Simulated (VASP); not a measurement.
# TiPd (P4/mmm) in VASP: a series of runs, part 2 of 2

VASP 6.6.1.

## Step 4: Single point, PBEsol

File INCAR:

```
SYSTEM = TiPd
ALGO = Fast
EDIFF = 1E-6
ENCUT = 520
GGA = PS
ISIF = 2
ISMEAR = 0
LASPH = .True.
LCHARG = .False.
LREAL = .False.
LWAVE = .False.
NBANDS = 18
NELM = 100
PREC = Accurate
SIGMA = 0.15
```

File KPOINTS:

```
k-points
0
Gamma
  16 16 16
  0 0 0
```

File POSCAR:

```
TiPd
1.0
    3.0805591936      0.0000000000      0.0000000000
    0.0000000000      3.0805591936      0.0000000000
    0.0000000000      0.0000000000      3.3886151129
Ti Pd
1 1
Direct
    0.5000000000      0.5000000000      0.5000000000
    0.0000000000      0.0000000000      0.0000000000
```

Potentials or basis: VASP PAW PBE potentials, release 64 (Ti_sv, Pd).

The run is started by

```bash
$ cat potpaw_PBE.64/Ti_sv/POTCAR potpaw_PBE.64/Pd/POTCAR > POTCAR
$ mpirun -np 1 vasp_std > vasp.out
```

OUTCAR:

```text
SYSTEM = TiPd
   EDIFF = 1E-6
   ENCUT = 520
   GGA = PS
   ISIF = 2
   ISMEAR = 0
   LASPH = .True.
   LREAL = .False.
   NELM = 100
   PREC = Accurate

 ion  position               nearest neighbor table
   1  0.500  0.500  0.500-   2 2.76   2 2.76   2 2.76   2 2.76   2 2.76   2 2.76   2 2.76   2 2.76

   2  0.000  0.000  0.000-   1 2.76   1 2.76   1 2.76   1 2.76   1 2.76   1 2.76   1 2.76   1 2.76

  LATTYP: Found a simple tetragonal cell.
 ALAT       =     3.0805591936
 C/A-ratio  =     1.1000000000

  Lattice vectors:

[... 694 lines left out ...]

  FORCE on cell =-STRESS in cart. coord.  units (eV):
  Direction    XX          YY          ZZ          XY          YZ          ZX
  --------------------------------------------------------------------------------------
  -------------------------------------------------------------------------------------
  Total       -1.6678359     -1.6678359     -1.1761461      0.0000000      0.0000000      0.0000000
  in kB      -83.0964626    -83.0964626    -58.5990395      0.0000000      0.0000000      0.0000000
  external PRESSURE =     -74.9306549 kB  Pullay stress =       0.0000000 kB

 VOLUME and BASIS-vectors are now :
 -----------------------------------------------------------------------------
  energy-cutoff  :      520.00
  volume of cell :       32.16
      direct lattice vectors                 reciprocal lattice vectors
     3.080559194  0.000000000  0.000000000     0.324616389  0.000000000  0.000000000
     0.000000000  3.080559194  0.000000000     0.000000000  0.324616389  0.000000000
     0.000000000  0.000000000  3.388615113     0.000000000  0.000000000  0.295105808

 POSITION                                       TOTAL-FORCE (eV/Angst)
 -----------------------------------------------------------------------------------
      1.54028      1.54028      1.69431         0.000000      0.000000      0.000000
      0.00000      0.00000      0.00000         0.000000      0.000000      0.000000
 -----------------------------------------------------------------------------------
    total drift:                                0.000000      0.000000     -0.000000

  FREE ENERGIE OF THE ION-ELECTRON SYSTEM (eV)
  ---------------------------------------------------
  free  energy   TOTEN  =       -15.2565600826 eV

  energy  without entropy=      -15.2211903310  energy(sigma->0) =      -15.23887521
```

stdout:

```text
POSCAR found type information on POSCAR TiPd
 POSCAR found :  2 types and       2 ions
 scaLAPACK will be used
 -----------------------------------------------------------------------------
|                                                                             |
|                                                                             |
|     You enforced a specific xc type in the INCAR file but a different       |
|     I HOPE YOU KNOW WHAT YOU ARE DOING!                                     |
|                                                                             |
 -----------------------------------------------------------------------------

 LDA part: xc-table for (Slater+PW92), standard interpolation
 POSCAR, INCAR and KPOINTS ok, starting setup
 FFT: planning ... GRIDC
 FFT: planning ... GRID_SOFT
 FFT: planning ... GRID
 WAVECAR not read
 entering main loop
WARNING in EDDRMM: call to ZHEGV failed, returncode =   6  3      9
WARNING in EDDRMM: call to ZHEGV failed, returncode =   6  3     17
WARNING in EDDRMM: call to ZHEGV failed, returncode =   6  3     13
WARNING in EDDRMM: call to ZHEGV failed, returncode =   8  4     17
WARNING in EDDRMM: call to ZHEGV failed, returncode =   8  4     12
WARNING in EDDRMM: call to ZHEGV failed, returncode =   6  3      6
WARNING in EDDRMM: call to ZHEGV failed, returncode =   6  3      7
WARNING in EDDRMM: call to ZHEGV failed, returncode =   8  4     10
WARNING in EDDRMM: call to ZHEGV failed, returncode =   6  3     17
WARNING in EDDRMM: call to ZHEGV failed, returncode =   6  3      5
WARNING in EDDRMM: call to ZHEGV failed, returncode =   6  3     10
WARNING in EDDRMM: call to ZHEGV failed, returncode =   6  3     17
```

It took 5 min on 1 thread of Intel Xeon 8259CL, shared host; peak memory 0.35 GiB.

What came out:

- Free energy: -15.2566 eV
- Pressure: -7.5 GPa
- Band gap on the k mesh: zero (bands 11 and 12 overlap by 2.48 eV)

Stress tensor (GPa, compression positive):
```
-8.31  0.00  0.00
 0.00 -8.31  0.00
 0.00  0.00 -5.86
```

Levels at points of the mesh, in eV from the Fermi level:
| k point | band 7 | band 8 | band 9 | band 10 | band 11 | band 12 | band 13 | band 14 | band 15 | band 16 |
| --- | --- | --- | --- | --- | --- | --- | --- | --- | --- | --- |
| (0.00, 0.00, 0.00) | -5.03 | -3.08 | -3.08 | -2.66 | 0.16 | 0.70 | 2.18 | 2.18 | 2.21 | 6.16 |
| (0.50, 0.00, 0.00) | -3.58 | -3.29 | -3.18 | -2.63 | -0.73 | -0.14 | -0.06 | 0.61 | 1.52 | 3.28 |
| (0.50, 0.50, 0.00) | -4.27 | -4.27 | -1.67 | -0.26 | 0.95 | 0.95 | 1.41 | 2.17 | 2.17 | 2.57 |
| (0.00, 0.00, 0.50) | -3.76 | -3.08 | -3.08 | -2.41 | -1.29 | -0.96 | 0.70 | 0.70 | 1.79 | 2.19 |
| (0.50, 0.00, 0.50) | -3.72 | -3.62 | -2.16 | -0.75 | 0.26 | 0.35 | 0.59 | 2.10 | 2.25 | 2.25 |
| (0.50, 0.50, 0.50) | -4.24 | -2.05 | -1.84 | -1.65 | -1.53 | -1.53 | 2.13 | 2.60 | 6.86 | 8.03 |

Caveat: the cell stands under tension; the PAW data sets were made with another functional, which shifts forces and pressure a little.

## Step 5: Summary

```tsv
cell	further INCAR settings	gap on the mesh (eV)	pressure (GPa)
a = 2.914, b = 2.914, c = 3.788 Å, 2 atoms	ALGO = Fast; EDIFF = 1e-07; NBANDS = 18	none	-10.2
a = 3.270, b = 3.270, c = 3.008 Å, 2 atoms	ALGO = Fast; EDIFF = 1e-06; NBANDS = 18	none	-7.4
a = 3.081, b = 3.081, c = 3.389 Å, 2 atoms	ALGO = Fast; EDIFF = 1e-06; NBANDS = 18	none	-7.5
```

Alike in all rows: task single point; level PBEsol; potentials or basis VASP PAW PBE potentials, release 64 (Ti_sv, Pd); no spin polarisation; k mesh 16 × 16 × 16; cutoff (eV) 520; smearing gaussian 0.15 eV.

Caveats: the cell stands under tension; the PAW data sets were made with another functional, which shifts forces and pressure a little.

Total energies depend on the potentials used, so only differences within one code and one set of settings carry meaning.
